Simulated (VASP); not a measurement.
# Si64C63F (a cell with a defect) in VASP: single point with PBE

Aim: the single point of Si64C63F (a cell with a defect) with PBE.

Everything below comes from runs of VASP 6.6.1. Logs are shortened: lines on timing, memory, paths and dates and some standing lists are left out, and cuts for length are marked.

## (1) The cell of the first run

The cell holds a defect, 128 atoms: a = 12.388 Å, b = 12.388 Å, c = 12.388 Å, α = 60.00°, β = 60.00°, γ = 60.00°.

## (2) Single point, PBE

INCAR reads:

```
PREC = Accurate
ENCUT = 520
EDIFF = 1E-6
ISMEAR = 0
SIGMA = 0.01
LREAL = Auto
LASPH = T
NELM = 120
ALGO = Normal
ISIF = 2
LWAVE = F
LCHARG = F
GGA = PE
NBANDS = 328
NELECT = 514.0
GGA_COMPAT = F
```

KPOINTS reads:

```
Automatic mesh
0
Gamma
  1 1 1
  0.25 0.25 0.25
```

POSCAR reads:

```
Si64C63F
1.0
    0.0000000000      8.7594100000      8.7594100000
    8.7594100000      0.0000000000      8.7594100000
    8.7594100000      8.7594100000      0.0000000000
Si C F
64 63 1
Direct
    0.1875803644      0.1871034447      0.1869902553
    0.1876651662      0.1871593466      0.4372638902
    0.1873200025      0.1868316281      0.6872322235
    0.1872631886      0.1867887762      0.9377120275
    0.1876394381      0.4373789326      0.1870537147
    0.1869963402      0.4365749133      0.4364464959
[... 120 lines left out ...]
    0.7502638678      0.7498083950      0.7496683015
    0.4899020649      0.4892761047      0.4892200522
```

Potentials or basis: VASP PAW PBE potentials, release 64 (Si, C, F).

Launch:

```
cat potpaw_PBE.64/Si/POTCAR potpaw_PBE.64/C/POTCAR potpaw_PBE.64/F/POTCAR > POTCAR
mpirun -np 1 vasp_std > vasp.out
```

OUTCAR:

```text
PREC = Accurate
   ENCUT = 520
   EDIFF = 1E-6
   ISMEAR = 0
   LREAL = Auto
   LASPH = T
   NELM = 120
   ISIF = 2
   GGA = PE
   NELECT = 514.0

 ion  position               nearest neighbor table
   1  0.188  0.187  0.187-  82 1.89  70 1.89  85 1.89  86 1.90  29 3.08  14 3.08  20 3.08  50 3.08
                             8 3.08  53 3.08   4 3.09  49 3.09  13 3.09   5 3.10  17 3.10   2 3.10
   2  0.188  0.187  0.437-  83 1.89  71 1.89  87 1.90  86 1.90  30 3.08  14 3.08  54 3.08  50 3.08
                            18 3.08   6 3.08   3 3.09  51 3.09  15 3.09  17 3.10   5 3.10   1 3.10
   3  0.187  0.187  0.687-  84 1.89  72 1.89  87 1.90  88 1.90  51 3.08  15 3.08   7 3.09  19 3.09
                             2 3.09  16 3.09  52 3.09  31 3.09  55 3.10  18 3.10   6 3.10   4 3.10
   4  0.187  0.187  0.938-  81 1.89  69 1.89  85 1.90  88 1.90  49 3.08  13 3.08   1 3.09  16 3.09
                            52 3.09  32 3.09  56 3.09   7 3.10  19 3.10  20 3.10   8 3.10   3 3.10
   5  0.188  0.437  0.187-  74 1.89  89 1.89  90 1.90  86 1.90  54 3.08  24 3.08   8 3.08  53 3.08
                             6 3.08  21 3.08   9 3.09  12 3.09  57 3.09   2 3.10  17 3.10   1 3.10
   6  0.187  0.437  0.436-  75 1.89  87 1.89  90 1.89  91 1.91  22 2.93  54 3.06   5 3.08   2 3.08
                            18 3.10  21 3.10  55 3.10   9 3.10   3 3.10  58 3.10   7 3.11  10 3.11
   7  0.187  0.437  0.687-  76 1.89  88 1.89  91 1.90  92 1.90  55 3.08  56 3.09   3 3.09  59 3.09
                             4 3.10  19 3.10   6 3.11  10 3.11  22 3.11  11 3.12   8 3.12  23 3.13
   8  0.187  0.436  0.939-  73 1.89  85 1.89  89 1.89  92 1.92  23 2.83  53 3.06   1 3.08   5 3.08
                            20 3.10  24 3.10  12 3.10  56 3.10   4 3.10  60 3.10  11 3.12   7 3.12
   9  0.187  0.687  0.187-  93 1.89  78 1.89  90 1.90  94 1.90  12 3.08  57 3.08  25 3.09  10 3.09
                             5 3.09  16 3.09  61 3.09  28 3.09  58 3.10  21 3.10   6 3.10  13 3.10
  10  0.187  0.688  0.437-  79 1.89  94 1.89  91 1.90  95 1.90  58 3.08  62 3.09  59 3.09   9 3.09
                            13 3.10  25 3.10   6 3.11   7 3.11  22 3.11  11 3.12  14 3.12  26 3.13
  11  0.186  0.688  0.688-  80 1.88  96 1.89  92 1.90  95 1.90  60 3.08  63 3.08  59 3.09  15 3.10
                            12 3.10  27 3.11  10 3.12   7 3.12   8 3.12  14 3.12  23 3.13  26 3.13
  12  0.187  0.687  0.938-  77 1.89  93 1.89  89 1.90  96 1.90  57 3.08   9 3.08  64 3.09   5 3.09
                            16 3.09  27 3.09  60 3.09  11 3.10  28 3.10   8 3.10  24 3.10  15 3.10
  13  0.187  0.938  0.187-  81 1.89  66 1.89  82 1.90  94 1.90   4 3.08  49 3.08   1 3.09  16 3.09
                            61 3.09  62 3.09  32 3.09  10 3.10  25 3.10  14 3.10  29 3.10   9 3.10
  14  0.187  0.940  0.436-  67 1.89  82 1.89  83 1.89  95 1.92  26 2.83  50 3.06   1 3.08   2 3.08
                            29 3.10  30 3.10  15 3.10  62 3.10  13 3.10  63 3.10  11 3.12  10 3.12
  15  0.187  0.938  0.687-  68 1.89  84 1.89  83 1.90  96 1.90  51 3.08   3 3.08  64 3.09   2 3.09
                            16 3.09  27 3.09  63 3.09  11 3.10  31 3.10  14 3.10  30 3.10  12 3.10
[... 160 lines left out ...]
 127  0.750  0.750  0.750-  59 1.90  47 1.90  44 1.90  43 1.90
 128  0.490  0.489  0.489-  22 1.81  38 2.37  23 2.37  26 2.38

  LATTYP: Found a face centered cubic cell.
 ALAT       =    17.5188200000

  Lattice vectors:

 A1 = (   0.0000000000,   8.7594100000,   8.7594100000)
 A2 = (   8.7594100000,   0.0000000000,   8.7594100000)
 A3 = (   8.7594100000,   8.7594100000,   0.0000000000)

Analysis of symmetry for initial positions (statically):
=====================================================================
 Subroutine PRICEL returns:
 Original cell was already a primitive cell.

 Routine SETGRP: Setting up the symmetry group for a
 face centered cubic supercell.

 Subroutine GETGRP returns: Found  1 space group operations
 (whereof  1 operations were pure point group operations)
 out of a pool of 48 trial point group operations.

The static configuration has the point symmetry C_1 .

Analysis of symmetry for dynamics (positions and initial velocities):
=====================================================================
 Subroutine PRICEL returns:
 Original cell was already a primitive cell.

 Routine SETGRP: Setting up the symmetry group for a
 face centered cubic supercell.

 Subroutine GETGRP returns: Found  1 space group operations
 (whereof  1 operations were pure point group operations)
 out of a pool of 48 trial point group operations.

The dynamic configuration has the point symmetry C_1 .

 Subroutine INISYM returns: Found  1 space group operations
 (whereof  1 operations are pure point group operations),
 and found     1 'primitive' translations

----------------------------------------------------------------------------------------

                                     Primitive cell

  volume of cell :    1344.1711

  direct lattice vectors                    reciprocal lattice vectors
     0.000000000  8.759410000  8.759410000    -0.057081470  0.057081470  0.057081470
     8.759410000  0.000000000  8.759410000     0.057081470 -0.057081470  0.057081470
     8.759410000  8.759410000  0.000000000     0.057081470  0.057081470 -0.057081470

  length of vectors
    12.387676420 12.387676420 12.387676420     0.098868006  0.098868006  0.098868006

  position of ions in fractional coordinates (direct lattice)
     0.187580364  0.187103445  0.186990255
     0.187665166  0.187159347  0.437263890
     0.187320003  0.186831628  0.687232223
     0.187263189  0.186788776  0.937712027
     0.187639438  0.437378933  0.187053715
     0.186996340  0.436574913  0.436446496
[... 120 lines left out ...]
     0.750263868  0.749808395  0.749668302
     0.489902065  0.489276105  0.489220052

  ion indices of the primitive-cell ions
   primitive index   ion index
                 1           1
                 2           2
                 3           3
                 4           4
                 5           5
                 6           6
[... 21 lines left out ...]
                28          28
                29          29
   k-points           NKPTS =      4   k-points in BZ     NKDIM =      4   number of bands    NBANDS=    328
   number of dos      NEDOS =    301   number of ions     NIONS =    128
   total plane-waves  NPLWV = 884736
   dimension x,y,z NGX =    96 NGY =   96 NGZ =   96
   dimension x,y,z NGXF=   192 NGYF=  192 NGZF=  192
   ions per type =              64  63   1
   NGX,Y,Z   is equivalent  to a cutoff of  12.88, 12.88, 12.88 a.u.
   NGXF,Y,Z  is equivalent  to a cutoff of  25.77, 25.77, 25.77 a.u.
 SYSTEM =  unknown system
   PREC   = accura    normal or accurate (medium, high low for compatibility)
   ISTART =      0    job   : 0-new  1-cont  2-samecut
   ICHARG =      2    charge: 1-file 2-atom 10-const
   ISPIN  =      1    spin polarized calculation?
   LNONCOLLINEAR =      F non collinear calculations
   LSORBIT =      F    spin-orbit coupling
   LASPH  =      T    aspherical Exc in radial PAW
   ENCUT  =  520.0 eV  38.22 Ry    6.18 a.u.  23.03 23.03 23.03*2*pi/ulx,y,z
   NELM   =    120;   NELMIN=  2; NELMDL= -5     # of ELM steps
   EDIFF  = 0.1E-05   stopping-criterion for ELM
   LREAL  =      T    real-space projection
   EDIFFG = 0.1E-04   stopping-criterion for IOM
   NSW    =      0    number of steps for IOM
   IBRION =     -1    ionic relax: 0-MD 1-quasi-New 2-CG
   NFREE  =      0    steps in history (QN), initial steepest desc. (CG)
   ISIF   =      2    stress and relaxation
   ISYM   =      2    0-nonsym 1-usesym 2-fastsym
   POTIM  = 0.5000    time-step for ionic-motion
   TEBEG  =    0.0;   TEEND  =   0.0 temperature during run
   PSTRESS=    0.0 pullay stress
   NELECT =     514.0000    total number of electrons
   NUPDOWN=      -1.0000    fix difference up-down
   EMIN   =  10.00;   EMAX   =-10.00  energy-range for DOS
   EFERMI =   0.00;   METHOD = LEGACY
   ISMEAR =     0;   SIGMA  =   0.01  broadening in eV -4-tet -1-fermi 0-gaus
   EFERMI_NEDOS =   21; number of points for ismear=-14 and -15
   IALGO  =     38    algorithm
   IMIX   =      4    mixing-type and parameters
     AMIX     =   0.40;   BMIX     =  1.00
     AMIX_MAG =   1.60;   BMIX_MAG =  1.00
  volume/ion in A,a.u.               =      10.50        70.87
  Fermi-wavevector in a.u.,A,eV,Ry     =   1.188259  2.245483 19.210866  1.411959
  Thomas-Fermi vector in A             =   2.324392
   LORBIT       =      0    0 simple, 1 ext, 2 COOP (PROOUT), +10 PAW based schemes
   GGA     = PE    functional components
   LHFCALC =     F    Hartree Fock is set to
   AEXX    =    0.0000 exact exchange contribution
   IVDW    =     0    specifies the selected vdW correction
   LEPSILON=     F    determine dielectric tensor
   LRPA    =     F    only Hartree local field effects (RPA)
 non-spin polarized calculation
 Gauss-broadening in eV      SIGMA  =   0.01
  energy-cutoff  :      520.00
  volume of cell :     1344.17
 maximum number of plane-waves:     36152
 NGX is ok and might be reduce to    96
   NGX = 47   NGY = 47   NGZ = 47

 number of electron     514.0000052 magnetization

 Free energy of the ion-electron system (eV)
  ---------------------------------------------------
  ext. energy  EPLUGINS =         0.00000000
  ---------------------------------------------------
  free energy    TOTEN  =      -961.74043580 eV

  energy without entropy =     -961.74043580  energy(sigma->0) =     -961.74043580

 E-fermi :   8.9326     XC(G=0): -11.2741

 val. band max:        8.8417987338   @ k =   0.0000   0.2500   0.0000
 cond. band min:       9.6819771629   @ k =   0.0000   0.2500   0.0000
 fundamental gap:      0.8401784291
 Fermi energy:         8.9326491266

 k-point     1 :       0.2500    0.2500    0.2500
  band No.  band energies     occupation
      1     -17.7671      2.00000
      2      -7.2681      2.00000
      3      -6.6841      2.00000
      4      -6.3675      2.00000
      5      -6.3671      2.00000
      6      -6.2211      2.00000
[... 1077 lines left out ...]
    268      11.5677      0.00000
    269      11.6049      0.00000
 [bands above 269 left out]

------------------------ aborting loop because EDIFF is reached ----------------------------------------

  FORCE on cell =-STRESS in cart. coord.  units (eV):
  Direction    XX          YY          ZZ          XY          YZ          ZX
  --------------------------------------------------------------------------------------
  -------------------------------------------------------------------------------------
  Total       -3.8125261     -3.7642360     -3.7674952     -0.5776623     -0.5781817     -0.5232776
  in kB       -4.5443194     -4.4867603     -4.4906450     -0.6885414     -0.6891605     -0.6237178
  external PRESSURE =      -4.5072416 kB  Pullay stress =       0.0000000 kB

 VOLUME and BASIS-vectors are now :
 -----------------------------------------------------------------------------
  energy-cutoff  :      520.00
  volume of cell :     1344.17
      direct lattice vectors                 reciprocal lattice vectors
     0.000000000  8.759410000  8.759410000    -0.057081470  0.057081470  0.057081470
     8.759410000  0.000000000  8.759410000     0.057081470 -0.057081470  0.057081470
     8.759410000  8.759410000  0.000000000     0.057081470  0.057081470 -0.057081470

 POSITION                                       TOTAL-FORCE (eV/Angst)
 -----------------------------------------------------------------------------------
      3.27684      3.28102      3.28201         0.036329      0.027779      0.033419
      5.46958      5.47401      3.28324         0.044110      0.025350      0.047484
      7.65628      7.66056      3.27735         0.008292      0.000625      0.024169
      9.84996      9.85412      3.27647         0.006447      0.001072      0.021415
      5.46966      3.28209      5.47479         0.039976      0.045022      0.035466
      7.64715      5.46099      5.46212         0.024834      0.056564      0.058983
[... 120 lines left out ...]
     13.13453     13.13852     13.13975        -0.018221     -0.015695     -0.014073
      8.57105      8.57653      8.57702         0.098252      0.098513      0.098003
 -----------------------------------------------------------------------------------
    total drift:                               -0.436647     -0.106798      0.006384

  FREE ENERGIE OF THE ION-ELECTRON SYSTEM (eV)
  ---------------------------------------------------
  free  energy   TOTEN  =      -961.7404357967 eV

  energy  without entropy=     -961.7404357967  energy(sigma->0) =     -961.74043580
```

It took 1.7 h on 1 thread of AMD EPYC 7R43 (Zen 3), shared host; peak memory 2.3 GiB.

Results:

- Free energy: -961.7404 eV
- Largest force: 0.170 eV/Å

Forces in eV/Å, atoms in the order of the input:
```
Si   0.036  0.028  0.033
Si   0.044  0.025  0.047
Si   0.008  0.001  0.024
Si   0.006  0.001  0.021
Si   0.040  0.045  0.035
Si   0.025  0.057  0.059
Si  -0.009 -0.007  0.032
Si   0.047  0.005  0.008
Si   0.008  0.030  0.004
Si  -0.008  0.030 -0.004
Si   0.029  0.025  0.031
Si   0.019  0.023  0.040
Si   0.009  0.022  0.005
Si   0.047  0.006 -0.005
Si   0.025  0.033  0.027
Si   0.013  0.019  0.020
Si   0.051  0.025  0.039
Si   0.057  0.027  0.053
Si  -0.008 -0.010  0.025
Si   0.005  0.048  0.004
Si   0.063  0.057  0.020
Si  -0.073 -0.075 -0.078
Si   0.022  0.014  0.053
Si   0.039  0.036  0.013
Si   0.001  0.032 -0.013
Si   0.000  0.064 -0.002
Si   0.043  0.021  0.032
Si   0.021  0.023  0.022
Si  -0.002  0.008  0.041
Si   0.046  0.024  0.041
Si   0.016  0.012  0.025
Si   0.004  0.023  0.016
Si   0.026  0.002  0.005
Si   0.028 -0.008 -0.009
Si   0.025  0.030  0.025
Si   0.029  0.016  0.038
Si   0.035 -0.003 -0.012
Si   0.058  0.012  0.016
Si   0.030  0.041  0.029
Si   0.023  0.015  0.021
Si   0.034  0.027  0.026
Si   0.034  0.022  0.041
Si   0.013  0.013  0.011
Si   0.009  0.004  0.009
Si   0.030  0.032  0.022
Si   0.025  0.013  0.011
Si   0.007  0.011  0.004
Si   0.038  0.007  0.003
Si   0.022  0.003  0.004
Si   0.005  0.050  0.003
Si   0.040  0.016  0.026
Si   0.022  0.009  0.019
Si   0.009  0.007  0.047
Si   0.017  0.038  0.038
Si   0.024  0.013  0.022
Si   0.020  0.000  0.019
Si   0.041  0.025  0.017
Si   0.026  0.023  0.016
Si   0.011  0.003  0.004
Si   0.009  0.034  0.006
Si   0.024  0.020  0.009
Si   0.018  0.024  0.001
Si   0.007  0.004  0.039
Si   0.033  0.029  0.030
C   -0.023 -0.019 -0.017
C   -0.024 -0.019 -0.008
C   -0.015 -0.023 -0.014
C   -0.026 -0.018 -0.032
C   -0.023 -0.007 -0.018
C   -0.027 -0.021 -0.020
C   -0.030 -0.027 -0.028
C   -0.025 -0.014 -0.025
C   -0.021 -0.014 -0.018
C   -0.031 -0.028 -0.029
C   -0.012 -0.026 -0.027
C   -0.014 -0.016 -0.016
C   -0.024 -0.032 -0.019
C   -0.025 -0.027 -0.015
C   -0.015 -0.019 -0.019
C   -0.015 -0.015 -0.020
C   -0.014 -0.019 -0.019
C   -0.027 -0.026 -0.023
C   -0.035 -0.019 -0.030
C   -0.023 -0.017 -0.025
C   -0.025 -0.020 -0.026
C   -0.030 -0.018 -0.024
C   -0.031 -0.023 -0.048
C   -0.010 -0.006 -0.017
C   -0.035 -0.027 -0.026
C   -0.032 -0.050 -0.026
C    0.025 -0.050 -0.048
C   -0.002  0.001 -0.017
C   -0.021 -0.026 -0.019
C   -0.012 -0.030 -0.006
C    0.002 -0.020 -0.003
C   -0.028 -0.019 -0.025
C   -0.015 -0.024 -0.010
C   -0.035 -0.019 -0.029
C   -0.028 -0.003 -0.023
C   -0.018 -0.012 -0.013
C   -0.032 -0.027 -0.026
C   -0.050 -0.024 -0.026
C   -0.051  0.024 -0.057
C    0.001 -0.006 -0.015
C   -0.032 -0.026 -0.005
C   -0.042 -0.048  0.025
C   -0.056 -0.058 -0.049
C   -0.025 -0.019 -0.009
C    0.004 -0.021  0.000
C   -0.051 -0.041 -0.053
C   -0.025 -0.020 -0.025
C   -0.037 -0.018 -0.021
C   -0.029 -0.018 -0.018
C   -0.017 -0.013 -0.014
C   -0.018 -0.017 -0.015
C   -0.029 -0.015 -0.020
C   -0.022 -0.007 -0.005
C   -0.013 -0.004 -0.004
C   -0.027 -0.025 -0.024
C   -0.020 -0.018 -0.010
C   -0.010  0.004 -0.005
C   -0.047 -0.059 -0.057
C   -0.026 -0.022 -0.023
C   -0.024 -0.016 -0.011
C   -0.029 -0.020 -0.024
C   -0.029 -0.020 -0.021
C   -0.018 -0.016 -0.014
F    0.098  0.099  0.098
```

Levels at points of the mesh, in eV from the Fermi level:
| k point | band 253 | band 254 | band 255 | band 256 | band 257 | band 258 | band 259 | band 260 | band 261 | band 262 |
| --- | --- | --- | --- | --- | --- | --- | --- | --- | --- | --- |
| (0.25, 0.25, 0.25) | -1.42 | -1.40 | -1.07 | -1.07 | -0.11 | 0.75 | 0.75 | 1.27 | 1.74 | 1.75 |

Caveat: the cell carries a net charge on a neutralising background, which shifts energy and pressure; the cell is charged against a uniform background, so pressure and absolute levels hang on convention.
